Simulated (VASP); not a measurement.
# Ba3ZnN2O (P4/mmm) in VASP: single point with PBEsol

Aim: the single point of Ba3ZnN2O with PBEsol.

Everything below comes from runs of VASP 6.6.1. Logs are shortened: lines on timing, memory, paths and dates and some standing lists are left out, and cuts for length are marked.

### Step 1. The crystal as given

Symmetry: P4/mmm, No. 123, tetragonal system. The conventional cell has a = 4.060 Å, b = 4.060 Å, c = 9.083 Å, α = 90.00°, β = 90.00°, γ = 90.00°. Around Ba (site symmetry 4mm) lie 1 O at 2.56 Å and 4 N at 2.88 Å. Ba (site symmetry 4/mmm) is surrounded by 2 N at 2.72 Å and 4 O at 2.87 Å. Zn (site symmetry 4/mmm) is surrounded by 2 N at 1.82 Å. Around N (site symmetry 4mm) lie 1 Zn at 1.82 Å. O (site symmetry 4/mmm) has 6 Ba at 2.56 to 2.87 Å as nearest neighbours.

The cell comes from a database or a generator and needn't be the stable form of this composition.

### Step 2. Single point, PBEsol

Input file INCAR:

```
PREC = Accurate
ENCUT = 520
EDIFF = 1E-6
ISMEAR = 0
SIGMA = 0.02
LREAL = False
LASPH = True
NELM = 100
ALGO = Fast
ISIF = 2
LWAVE = False
LCHARG = False
GGA = PS
NBANDS = 38
```

Input file KPOINTS:

```
Automatic mesh
0
Gamma
  8 8 4
```

Input file POSCAR:

```
Ba3ZnN2O
1.0
    4.0603386242      0.0000000000      0.0000000000
    0.0000000000      4.0603386242      0.0000000000
    0.0000000000      0.0000000000      9.0833214478
Ba Zn N O
3 1 2 1
Direct
    0.0000000000      0.0000000000      0.2184576896
    0.0000000000      0.0000000000      0.7815423104
    0.5000000000      0.5000000000      0.5000000000
    0.5000000000      0.5000000000      0.0000000000
    0.5000000000      0.5000000000      0.7994642573
    0.5000000000      0.5000000000      0.2005357427
    0.0000000000      0.0000000000      0.5000000000
```

Potentials or basis: VASP PAW PBE potentials, release 64 (Ba_sv, Zn, N, O).

On the command line:

```sh
$ cat potpaw_PBE.64/Ba_sv/POTCAR potpaw_PBE.64/Zn/POTCAR potpaw_PBE.64/N/POTCAR potpaw_PBE.64/O/POTCAR > POTCAR
$ mpirun -np 1 vasp_std > vasp.out
```

OUTCAR:

```text
PREC = Accurate
   ENCUT = 520
   EDIFF = 1E-6
   ISMEAR = 0
   LREAL = False
   LASPH = True
   NELM = 100
   ISIF = 2
   GGA = PS

 ion  position               nearest neighbor table
   1  0.000  0.000  0.218-   7 2.56   6 2.88   6 2.88   6 2.88   6 2.88   4 3.49   4 3.49   4 3.49
                             4 3.49   3 3.84   3 3.84   3 3.84   3 3.84   2 3.97
   2  0.000  0.000  0.782-   7 2.56   5 2.88   5 2.88   5 2.88   5 2.88   4 3.49   4 3.49   4 3.49
                             4 3.49   3 3.84   3 3.84   3 3.84   3 3.84   1 3.97
   3  0.500  0.500  0.500-   5 2.72   6 2.72   7 2.87   7 2.87   7 2.87   7 2.87   2 3.84   2 3.84
                             1 3.84   2 3.84   1 3.84   1 3.84   2 3.84   1 3.84
   4  0.500  0.500  0.000-   5 1.82   6 1.82   1 3.49   2 3.49   1 3.49   2 3.49   1 3.49   2 3.49
                             1 3.49   2 3.49
   5  0.500  0.500  0.799-   4 1.82   3 2.72   2 2.88   2 2.88   2 2.88   2 2.88
   6  0.500  0.500  0.201-   4 1.82   3 2.72   1 2.88   1 2.88   1 2.88   1 2.88
   7  0.000  0.000  0.500-   1 2.56   2 2.56   3 2.87   3 2.87   3 2.87   3 2.87

  LATTYP: Found a simple tetragonal cell.
 ALAT       =     4.0603386242
 C/A-ratio  =     2.2370847086

  Lattice vectors:

 A1 = (   4.0603386242,   0.0000000000,   0.0000000000)
 A2 = (   0.0000000000,   4.0603386242,   0.0000000000)
 A3 = (   0.0000000000,   0.0000000000,   9.0833214478)

Analysis of symmetry for initial positions (statically):
=====================================================================
 Subroutine PRICEL returns:
 Original cell was already a primitive cell.

 Routine SETGRP: Setting up the symmetry group for a
 simple tetragonal supercell.

 Subroutine GETGRP returns: Found 16 space group operations
 (whereof 16 operations were pure point group operations)
 out of a pool of 16 trial point group operations.

The static configuration has the point symmetry D_4h.

Analysis of symmetry for dynamics (positions and initial velocities):
=====================================================================
 Subroutine PRICEL returns:
 Original cell was already a primitive cell.

 Routine SETGRP: Setting up the symmetry group for a
 simple tetragonal supercell.

 Subroutine GETGRP returns: Found 16 space group operations
 (whereof 16 operations were pure point group operations)
 out of a pool of 16 trial point group operations.

The dynamic configuration has the point symmetry D_4h.

 Subroutine INISYM returns: Found 16 space group operations
 (whereof 16 operations are pure point group operations),
 and found     1 'primitive' translations

----------------------------------------------------------------------------------------

                                     Primitive cell

  volume of cell :     149.7508

  direct lattice vectors                    reciprocal lattice vectors
     4.060338624  0.000000000  0.000000000     0.246284877  0.000000000  0.000000000
     0.000000000  4.060338624  0.000000000     0.000000000  0.246284877  0.000000000
     0.000000000  0.000000000  9.083321448     0.000000000  0.000000000  0.110091887

  length of vectors
     4.060338624  4.060338624  9.083321448     0.246284877  0.246284877  0.110091887

  position of ions in fractional coordinates (direct lattice)
     0.000000000  0.000000000  0.218457690
     0.000000000  0.000000000  0.781542310
     0.500000000  0.500000000  0.500000000
     0.500000000  0.500000000  0.000000000
     0.500000000  0.500000000  0.799464257
     0.500000000  0.500000000  0.200535743
     0.000000000  0.000000000  0.500000000

  ion indices of the primitive-cell ions
   primitive index   ion index
                 1           1
                 2           2
                 3           3
                 4           4
                 5           5
                 6           6
                 7           7

----------------------------------------------------------------------------------------

 KPOINTS: Automatic mesh

Automatic generation of k-mesh.
 Grid dimensions read from file:
 generate k-points for:    8    8    4

 Generating k-lattice:

  Cartesian coordinates                     Fractional coordinates (reciprocal lattice)
     0.030785610  0.000000000  0.000000000     0.125000000  0.000000000  0.000000000
     0.000000000  0.030785610  0.000000000     0.000000000  0.125000000  0.000000000
     0.000000000  0.000000000  0.027522972     0.000000000  0.000000000  0.250000000

  Length of vectors
     0.030785610  0.030785610  0.027522972

  Shift w.r.t. Gamma in fractional coordinates (k-lattice)
     0.000000000  0.000000000  0.000000000

 Subroutine IBZKPT returns following result:
 ===========================================

 Found     45 irreducible k-points:

 Following reciprocal coordinates:
            Coordinates               Weight
  0.000000  0.000000  0.000000      1.000000
  0.125000  0.000000  0.000000      4.000000
  0.250000  0.000000  0.000000      4.000000
  0.375000  0.000000  0.000000      4.000000
  0.500000  0.000000  0.000000      2.000000
  0.125000  0.125000  0.000000      4.000000
[... 16 lines left out ...]
  0.375000  0.125000  0.250000     16.000000
  0.500000  0.125000  0.250000      8.000000
 [... further k-points ...]
   k-points           NKPTS =     45   k-points in BZ     NKDIM =     45   number of bands    NBANDS=     38
   number of dos      NEDOS =    301   number of ions     NIONS =      7
   total plane-waves  NPLWV =  63000
   dimension x,y,z NGX =    30 NGY =   30 NGZ =   70
   dimension x,y,z NGXF=    60 NGYF=   60 NGZF=  140
   ions per type =               3   1   2   1
   NGX,Y,Z   is equivalent  to a cutoff of  12.28, 12.28, 12.81 a.u.
   NGXF,Y,Z  is equivalent  to a cutoff of  24.57, 24.57, 25.62 a.u.
 SYSTEM =  unknown system
   PREC   = accura    normal or accurate (medium, high low for compatibility)
   ISTART =      0    job   : 0-new  1-cont  2-samecut
   ICHARG =      2    charge: 1-file 2-atom 10-const
   ISPIN  =      1    spin polarized calculation?
   LNONCOLLINEAR =      F non collinear calculations
   LSORBIT =      F    spin-orbit coupling
   LASPH  =      T    aspherical Exc in radial PAW
   ENCUT  =  520.0 eV  38.22 Ry    6.18 a.u.   7.55  7.55 16.89*2*pi/ulx,y,z
   NELM   =    100;   NELMIN=  2; NELMDL= -5     # of ELM steps
   EDIFF  = 0.1E-05   stopping-criterion for ELM
   LREAL  =      F    real-space projection
   EDIFFG = 0.1E-04   stopping-criterion for IOM
   NSW    =      0    number of steps for IOM
   IBRION =     -1    ionic relax: 0-MD 1-quasi-New 2-CG
   NFREE  =      0    steps in history (QN), initial steepest desc. (CG)
   ISIF   =      2    stress and relaxation
   ISYM   =      2    0-nonsym 1-usesym 2-fastsym
   POTIM  = 0.5000    time-step for ionic-motion
   TEBEG  =    0.0;   TEEND  =   0.0 temperature during run
   PSTRESS=    0.0 pullay stress
   NELECT =      58.0000    total number of electrons
   NUPDOWN=      -1.0000    fix difference up-down
   EMIN   =  10.00;   EMAX   =-10.00  energy-range for DOS
   EFERMI =   0.00;   METHOD = LEGACY
   ISMEAR =     0;   SIGMA  =   0.02  broadening in eV -4-tet -1-fermi 0-gaus
   EFERMI_NEDOS =   21; number of points for ismear=-14 and -15
   IALGO  =     68    algorithm
   IMIX   =      4    mixing-type and parameters
     AMIX     =   0.40;   BMIX     =  1.00
     AMIX_MAG =   1.60;   BMIX_MAG =  1.00
  volume/ion in A,a.u.               =      21.39       144.37
  Fermi-wavevector in a.u.,A,eV,Ry     =   1.193331  2.255070 19.375241  1.424040
  Thomas-Fermi vector in A             =   2.329348
   LORBIT       =      0    0 simple, 1 ext, 2 COOP (PROOUT), +10 PAW based schemes
   GGA     = PS    functional components
   LHFCALC =     F    Hartree Fock is set to
   AEXX    =    0.0000 exact exchange contribution
   IVDW    =     0    specifies the selected vdW correction
   LEPSILON=     F    determine dielectric tensor
   LRPA    =     F    only Hartree local field effects (RPA)
 non-spin polarized calculation
 RMM-DIIS sequential band-by-band and
 Gauss-broadening in eV      SIGMA  =   0.02
  energy-cutoff  :      520.00
  volume of cell :      149.75
 maximum number of plane-waves:      4096
   NGX = 15   NGY = 15   NGZ = 33

 number of electron      57.9999999 magnetization

 Free energy of the ion-electron system (eV)
  ---------------------------------------------------
  ext. energy  EPLUGINS =         0.00000000
  ---------------------------------------------------
  free energy    TOTEN  =       -37.80352132 eV

  energy without entropy =      -37.80352132  energy(sigma->0) =      -37.80352132

 E-fermi :   3.0158     XC(G=0):  -9.8511

 val. band max:        2.8288404826   @ k =   0.0000   0.0000   0.5000
 cond. band min:       3.0981238441   @ k =   0.5000   0.5000   0.5000
 fundamental gap:      0.2692833616
 Fermi energy:         3.0158155424

 k-point     1 :       0.0000    0.0000    0.0000
  band No.  band energies     occupation
      1     -24.5217      2.00000
      2     -24.0268      2.00000
      3     -24.0252      2.00000
      4     -14.2644      2.00000
      5     -10.6137      2.00000
      6     -10.2743      2.00000
[... 30 lines left out ...]
     37       6.5361      0.00000
     38       7.0270      0.00000

 k-point     2 :       0.1250    0.0000    0.0000
  band No.  band energies     occupation
      1     -24.5074      2.00000
      2     -24.0228      2.00000
      3     -24.0185      2.00000
      4     -14.3041      2.00000
      5     -10.7117      2.00000
      6     -10.4728      2.00000
[... 30 lines left out ...]
     37       6.6430      0.00000
     38       7.5215      0.00000
[... 859 lines left out ...]
     37       7.9198      0.00000
     38       8.2670      0.00000

 k-point    24 :       0.5000    0.1250    0.2500
  band No.  band energies     occupation
      1     -24.4109      2.00000
      2     -24.0015      2.00000
      3     -23.9669      2.00000
      4     -14.4971      2.00000
      5     -11.4174      2.00000
      6     -10.9134      2.00000
[... 30 lines left out ...]
     37       8.3721      0.00000
     38       8.4804      0.00000

 [... further k-points ...]

------------------------ aborting loop because EDIFF is reached ----------------------------------------

  FORCE on cell =-STRESS in cart. coord.  units (eV):
  Direction    XX          YY          ZZ          XY          YZ          ZX
  --------------------------------------------------------------------------------------
  -------------------------------------------------------------------------------------
  Total        1.1094265      1.1094265      1.9651673      0.0000000     -0.0000000      0.0000000
  in kB       11.8697054     11.8697054     21.0252381      0.0000000     -0.0000000      0.0000000
  external PRESSURE =      14.9215496 kB  Pullay stress =       0.0000000 kB

 VOLUME and BASIS-vectors are now :
 -----------------------------------------------------------------------------
  energy-cutoff  :      520.00
  volume of cell :      149.75
      direct lattice vectors                 reciprocal lattice vectors
     4.060338624  0.000000000  0.000000000     0.246284877  0.000000000  0.000000000
     0.000000000  4.060338624  0.000000000     0.000000000  0.246284877  0.000000000
     0.000000000  0.000000000  9.083321448     0.000000000  0.000000000  0.110091887

 POSITION                                       TOTAL-FORCE (eV/Angst)
 -----------------------------------------------------------------------------------
      0.00000      0.00000      1.98432         0.000000      0.000000     -0.152856
      0.00000      0.00000      7.09900         0.000000      0.000000      0.152856
      2.03017      2.03017      4.54166         0.000000      0.000000     -0.000000
      2.03017      2.03017      0.00000         0.000000      0.000000     -0.000000
      2.03017      2.03017      7.26179         0.000000     -0.000000     -0.009308
      2.03017      2.03017      1.82153        -0.000000     -0.000000      0.009308
      0.00000      0.00000      4.54166         0.000000      0.000000     -0.000000
 -----------------------------------------------------------------------------------
    total drift:                                0.000000      0.000000     -0.000000

  FREE ENERGIE OF THE ION-ELECTRON SYSTEM (eV)
  ---------------------------------------------------
  free  energy   TOTEN  =       -37.8035213241 eV

  energy  without entropy=      -37.8035213241  energy(sigma->0) =      -37.80352132
```

It took 6.5 min on 1 thread of Intel Xeon Platinum 8259CL at 2.50GHz (Skylake/Cascade Lake), shared host; peak memory 0.41 GiB.

Results:

| Item | Value |
| --- | --- |
| Free energy | -37.8035 eV |
| Pressure | 1.5 GPa |
| Largest force | 0.153 eV/Å |
| Band gap on the k mesh | 0.27 eV, indirect (least direct gap 0.27 eV) |

Forces in eV/Å, atoms in the order of the input:
```
Ba   0.000  0.000 -0.153
Ba   0.000  0.000  0.153
Ba   0.000  0.000  0.000
Zn   0.000  0.000  0.000
N    0.000  0.000 -0.009
N    0.000  0.000  0.009
O    0.000  0.000  0.000
```

Stress tensor (GPa, compression positive):
```
1.19 0.00 0.00
0.00 1.19 0.00
0.00 0.00 2.10
```

Levels at points of the mesh, in eV from the valence-band top:
| k point | band 27 | band 28 | band 29 | band 30 | band 31 | band 32 |
| --- | --- | --- | --- | --- | --- | --- |
| (0.00, 0.00, 0.00) | -0.73 | -0.13 | -0.13 | 0.48 | 1.09 | 1.89 |
| (0.50, 0.00, 0.00) | -1.87 | -1.43 | -1.32 | 1.33 | 2.91 | 3.45 |
| (0.50, 0.50, 0.00) | -1.21 | -0.20 | -0.20 | 1.36 | 1.36 | 1.49 |
| (0.00, 0.00, 0.50) | -0.82 | 0.00 | 0.00 | 0.55 | 1.52 | 2.22 |
| (0.50, 0.00, 0.50) | -2.02 | -1.65 | -1.16 | 1.54 | 3.06 | 3.39 |
| (0.50, 0.50, 0.50) | -1.31 | -0.01 | -0.01 | 0.27 | 0.27 | 3.77 |

Caveat: the PAW data sets were made with another functional, which shifts forces and pressure a little; spin-orbit coupling is left out, which moves the levels of the heavy elements. A hybrid or GW would open this gap; PBEsol tends to underestimate it.
